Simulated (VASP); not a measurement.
# BaReO3 (Pm-3m) in VASP: a series of runs

The runs below take BaReO3 through single point, relaxation of cell and atoms, with PBEsol.

Everything below comes from runs of VASP 6.6.1. Logs are shortened: lines on timing, memory, paths and dates and some standing lists are left out, and cuts for length are marked.

## (1) The cell of the first run

It takes space group Pm-3m (No. 221, cubic). Conventional cell: a = 3.936 Å, b = 3.936 Å, c = 3.936 Å, α = 90.00°, β = 90.00°, γ = 90.00°. Ba (site symmetry m-3m) has 12 O at 2.78 Å and 8 Re at 3.41 Å within 3.7 Å. Re (site symmetry m-3m) has 6 O at 1.97 Å within 2.6 Å. O (site symmetry 4/mmm) has 2 Re at 1.97 Å within 2.6 Å.

## (2) Single point, PBEsol

Input file INCAR:

```
ALGO = Normal ; EDIFF = 1E-7
ENCUT = 520 ; GGA = PS
ISIF = 2 ; ISMEAR = -1
LASPH = T ; LCHARG = T
LELF = T ; LREAL = F
LVHAR = T ; LWAVE = F
NBANDS = 26 ; NELM = 60
PREC = Accurate ; SIGMA = 0.1
```

Input file KPOINTS:

```
k-points
0
Gamma
  6 6 6
```

Input file POSCAR:

```
BaReO3
1.0
    3.9362945464      0.0000000000      0.0000000000
    0.0000000000      3.9362945464      0.0000000000
    0.0000000000      0.0000000000      3.9362945464
Ba Re O
1 1 3
Direct
    0.0000000000      0.0000000000      0.0000000000
    0.5000000000      0.5000000000      0.5000000000
    0.5000000000      0.5000000000      0.0000000000
    0.5000000000      0.0000000000      0.5000000000
    0.0000000000      0.5000000000      0.5000000000
```

Potentials or basis: VASP PAW PBE potentials, release 64 (Ba_sv, Re, O).

Command:

```console
cat potpaw_PBE.64/Ba_sv/POTCAR potpaw_PBE.64/Re/POTCAR potpaw_PBE.64/O/POTCAR > POTCAR
mpirun -np 1 vasp_std > vasp.out
```

OUTCAR:

```text
EDIFF = 1E-7
   ENCUT = 520
   GGA = PS
   ISIF = 2
   ISMEAR = -1
   LASPH = T
   LREAL = F
   NELM = 60
   PREC = Accurate

 ion  position               nearest neighbor table
   1  0.000  0.000  0.000-   3 2.78   4 2.78   5 2.78   4 2.78   5 2.78   3 2.78   5 2.78   5 2.78
                             3 2.78   4 2.78   4 2.78   3 2.78   2 3.41   2 3.41   2 3.41   2 3.41
   2  0.500  0.500  0.500-   3 1.97   4 1.97   5 1.97   3 1.97   4 1.97   5 1.97   1 3.41   1 3.41
                             1 3.41   1 3.41   1 3.41   1 3.41   1 3.41   1 3.41
   3  0.500  0.500  0.000-   2 1.97   2 1.97   1 2.78   1 2.78   1 2.78   1 2.78
   4  0.500  0.000  0.500-   2 1.97   2 1.97   1 2.78   1 2.78   1 2.78   1 2.78
   5  0.000  0.500  0.500-   2 1.97   2 1.97   1 2.78   1 2.78   1 2.78   1 2.78

  LATTYP: Found a simple cubic cell.
 ALAT       =     3.9362945464

  Lattice vectors:

 A1 = (   3.9362945464,   0.0000000000,   0.0000000000)
 A2 = (   0.0000000000,   3.9362945464,   0.0000000000)
 A3 = (   0.0000000000,   0.0000000000,   3.9362945464)

Analysis of symmetry for initial positions (statically):
=====================================================================
 Subroutine PRICEL returns:
 Original cell was already a primitive cell.

 Routine SETGRP: Setting up the symmetry group for a
 simple cubic supercell.

 Subroutine GETGRP returns: Found 48 space group operations
 (whereof 48 operations were pure point group operations)
 out of a pool of 48 trial point group operations.

The static configuration has the point symmetry O_h .

Analysis of symmetry for dynamics (positions and initial velocities):
=====================================================================
 Subroutine PRICEL returns:
 Original cell was already a primitive cell.

 Routine SETGRP: Setting up the symmetry group for a
 simple cubic supercell.

 Subroutine GETGRP returns: Found 48 space group operations
 (whereof 48 operations were pure point group operations)
 out of a pool of 48 trial point group operations.

The dynamic configuration has the point symmetry O_h .

 Subroutine INISYM returns: Found 48 space group operations
 (whereof 48 operations are pure point group operations),
 and found     1 'primitive' translations

----------------------------------------------------------------------------------------

                                     Primitive cell

  volume of cell :      60.9906

  direct lattice vectors                    reciprocal lattice vectors
     3.936294546  0.000000000  0.000000000     0.254046029  0.000000000  0.000000000
     0.000000000  3.936294546  0.000000000     0.000000000  0.254046029  0.000000000
     0.000000000  0.000000000  3.936294546     0.000000000  0.000000000  0.254046029

  length of vectors
     3.936294546  3.936294546  3.936294546     0.254046029  0.254046029  0.254046029

  position of ions in fractional coordinates (direct lattice)
     0.000000000  0.000000000  0.000000000
     0.500000000  0.500000000  0.500000000
     0.500000000  0.500000000  0.000000000
     0.500000000  0.000000000  0.500000000
     0.000000000  0.500000000  0.500000000

  ion indices of the primitive-cell ions
   primitive index   ion index
                 1           1
                 2           2
                 3           3
                 4           4
                 5           5

----------------------------------------------------------------------------------------

 KPOINTS: k-points

Automatic generation of k-mesh.
 Grid dimensions read from file:
 generate k-points for:    6    6    6

 Generating k-lattice:

  Cartesian coordinates                     Fractional coordinates (reciprocal lattice)
     0.042341005  0.000000000  0.000000000     0.166666667  0.000000000  0.000000000
     0.000000000  0.042341005  0.000000000     0.000000000  0.166666667  0.000000000
     0.000000000  0.000000000  0.042341005     0.000000000  0.000000000  0.166666667

  Length of vectors
     0.042341005  0.042341005  0.042341005

  Shift w.r.t. Gamma in fractional coordinates (k-lattice)
     0.000000000  0.000000000  0.000000000

 Subroutine IBZKPT returns following result:
 ===========================================

 Found     20 irreducible k-points:

 Following reciprocal coordinates:
            Coordinates               Weight
  0.000000  0.000000  0.000000      1.000000
  0.166667  0.000000  0.000000      6.000000
  0.333333  0.000000  0.000000      6.000000
  0.500000  0.000000  0.000000      3.000000
  0.166667  0.166667  0.000000     12.000000
  0.333333  0.166667  0.000000     24.000000
[... 12 lines left out ...]
  0.500000  0.500000  0.333333      6.000000
  0.500000  0.500000  0.500000      1.000000
   k-points           NKPTS =     20   k-points in BZ     NKDIM =     20   number of bands    NBANDS=     26
   number of dos      NEDOS =    301   number of ions     NIONS =      5
   total plane-waves  NPLWV =  27000
   dimension x,y,z NGX =    30 NGY =   30 NGZ =   30
   dimension x,y,z NGXF=    60 NGYF=   60 NGZF=   60
   ions per type =               1   1   3
   NGX,Y,Z   is equivalent  to a cutoff of  12.67, 12.67, 12.67 a.u.
   NGXF,Y,Z  is equivalent  to a cutoff of  25.34, 25.34, 25.34 a.u.
 SYSTEM =  unknown system
   PREC   = accura    normal or accurate (medium, high low for compatibility)
   ISTART =      0    job   : 0-new  1-cont  2-samecut
   ICHARG =      2    charge: 1-file 2-atom 10-const
   ISPIN  =      1    spin polarized calculation?
   LNONCOLLINEAR =      F non collinear calculations
   LSORBIT =      F    spin-orbit coupling
   LASPH  =      T    aspherical Exc in radial PAW
   ENCUT  =  520.0 eV  38.22 Ry    6.18 a.u.   7.32  7.32  7.32*2*pi/ulx,y,z
   NELM   =     60;   NELMIN=  2; NELMDL= -5     # of ELM steps
   EDIFF  = 0.1E-06   stopping-criterion for ELM
   LREAL  =      F    real-space projection
   EDIFFG = 0.1E-05   stopping-criterion for IOM
   NSW    =      0    number of steps for IOM
   IBRION =     -1    ionic relax: 0-MD 1-quasi-New 2-CG
   NFREE  =      0    steps in history (QN), initial steepest desc. (CG)
   ISIF   =      2    stress and relaxation
   ISYM   =      2    0-nonsym 1-usesym 2-fastsym
   POTIM  = 0.5000    time-step for ionic-motion
   TEBEG  =    0.0;   TEEND  =   0.0 temperature during run
   PSTRESS=    0.0 pullay stress
   NELECT =      35.0000    total number of electrons
   NUPDOWN=      -1.0000    fix difference up-down
   EMIN   =  10.00;   EMAX   =-10.00  energy-range for DOS
   EFERMI =   0.00;   METHOD = LEGACY
   ISMEAR =    -1;   SIGMA  =   0.10  broadening in eV -4-tet -1-fermi 0-gaus
   EFERMI_NEDOS =   21; number of points for ismear=-14 and -15
   IALGO  =     38    algorithm
   IMIX   =      4    mixing-type and parameters
     AMIX     =   0.40;   BMIX     =  1.00
     AMIX_MAG =   1.60;   BMIX_MAG =  1.00
  volume/ion in A,a.u.               =      12.20        82.32
  Fermi-wavevector in a.u.,A,eV,Ry     =   1.360431  2.570842 25.181297  1.850773
  Thomas-Fermi vector in A             =   2.487094
   LORBIT       =      0    0 simple, 1 ext, 2 COOP (PROOUT), +10 PAW based schemes
   GGA     = PS    functional components
   LHFCALC =     F    Hartree Fock is set to
   AEXX    =    0.0000 exact exchange contribution
   IVDW    =     0    specifies the selected vdW correction
   LEPSILON=     F    determine dielectric tensor
   LRPA    =     F    only Hartree local field effects (RPA)
 non-spin polarized calculation
  energy-cutoff  :      520.00
  volume of cell :       60.99
 maximum number of plane-waves:      1662
 NGX is ok and might be reduce to    30
   NGX = 15   NGY = 15   NGZ = 15

 number of electron      34.9999996 magnetization

 Free energy of the ion-electron system (eV)
  ---------------------------------------------------
  ext. energy  EPLUGINS =         0.00000000
  ---------------------------------------------------
  free energy    TOTEN  =       -41.18049010 eV

  energy without entropy =      -41.08563782  energy(sigma->0) =      -41.13306396

 E-fermi :   6.8968     XC(G=0): -12.1133

 val. band max:        6.8438799573   @ k =   0.3333   0.3333   0.1667
 cond. band min:       6.9482289537   @ k =   0.3333   0.3333   0.1667
 fundamental gap:      0.1043489964
 Fermi energy:         6.8967571961

 k-point     1 :       0.0000    0.0000    0.0000
  band No.  band energies     occupation
      1     -21.0678      2.00000
      2     -14.1338      2.00000
      3     -13.5021      2.00000
      4     -13.5021      2.00000
      5      -6.2801      2.00000
      6      -6.2801      2.00000
[... 18 lines left out ...]
     25      12.7572      0.00000
     26      12.7572      0.00000

 k-point     2 :       0.1667    0.0000    0.0000
  band No.  band energies     occupation
      1     -21.0245      2.00000
      2     -14.1672      2.00000
      3     -13.4921      2.00000
      4     -13.4017      2.00000
      5      -6.2361      2.00000
      6      -6.2361      2.00000
[... 18 lines left out ...]
     25      12.5100      0.00000
     26      12.9987      0.00000

 k-point     3 :       0.3333    0.0000    0.0000
  band No.  band energies     occupation
      1     -20.9349      2.00000
      2     -14.3498      2.00000
      3     -13.4718      2.00000
      4     -13.0330      2.00000
      5      -6.1445      2.00000
      6      -6.1445      2.00000
[... 456 lines left out ...]
 k-point    19 :       0.5000    0.5000    0.3333
  band No.  band energies     occupation
      1     -20.7130      2.00000
      2     -13.1608      2.00000
      3     -12.9416      2.00000
      4     -12.9416      2.00000
      5      -7.0374      2.00000
      6      -7.0374      2.00000
[... 18 lines left out ...]
     25      14.4067      0.00000
     26      14.5964      0.00000

 k-point    20 :       0.5000    0.5000    0.5000
  band No.  band energies     occupation
      1     -20.6904      2.00000
      2     -12.8903      2.00000
      3     -12.8903      2.00000
      4     -12.8903      2.00000
      5      -7.2528      2.00000
      6      -7.2528      2.00000
[... 18 lines left out ...]
     25      14.5984      0.00000
     26      14.6130      0.00000

------------------------ aborting loop because EDIFF is reached ----------------------------------------

  FORCE on cell =-STRESS in cart. coord.  units (eV):
  Direction    XX          YY          ZZ          XY          YZ          ZX
  --------------------------------------------------------------------------------------
  -------------------------------------------------------------------------------------
  Total        5.7353764      5.7353764      5.7353764      0.0000000      0.0000000     -0.0000000
  in kB      150.6640860    150.6640860    150.6640860      0.0000000      0.0000000     -0.0000000
  external PRESSURE =     150.6640860 kB  Pullay stress =       0.0000000 kB

 VOLUME and BASIS-vectors are now :
 -----------------------------------------------------------------------------
  energy-cutoff  :      520.00
  volume of cell :       60.99
      direct lattice vectors                 reciprocal lattice vectors
     3.936294546  0.000000000  0.000000000     0.254046029  0.000000000  0.000000000
     0.000000000  3.936294546  0.000000000     0.000000000  0.254046029  0.000000000
     0.000000000  0.000000000  3.936294546     0.000000000  0.000000000  0.254046029

 POSITION                                       TOTAL-FORCE (eV/Angst)
 -----------------------------------------------------------------------------------
      0.00000      0.00000      0.00000         0.000000      0.000000      0.000000
      1.96815      1.96815      1.96815         0.000000      0.000000      0.000000
      1.96815      1.96815      0.00000         0.000000      0.000000      0.000000
      1.96815      0.00000      1.96815         0.000000      0.000000      0.000000
      0.00000      1.96815      1.96815         0.000000      0.000000      0.000000
 -----------------------------------------------------------------------------------
    total drift:                                0.000000      0.000000     -0.000000

  FREE ENERGIE OF THE ION-ELECTRON SYSTEM (eV)
  ---------------------------------------------------
  free  energy   TOTEN  =       -41.1804901026 eV

  energy  without entropy=      -41.0856378234  energy(sigma->0) =      -41.13306396
```

Run time: 18 s. Hardware: 1 thread of Intel Xeon 6975P-C (Granite Rapids), shared host; peak memory 0.18 GiB.

Results:

| Property | Result |
| --- | --- |
| Free energy | -41.1805 eV |
| Pressure | 15.1 GPa |

Caveat: the PAW data sets were made with another functional, which shifts forces and pressure a little; spin-orbit coupling is left out, which moves the levels of the heavy elements; an odd number of electrons without spin polarisation forces a metal; a magnetic or distorted state may lie lower.

(Continued in part 2 of 2.)
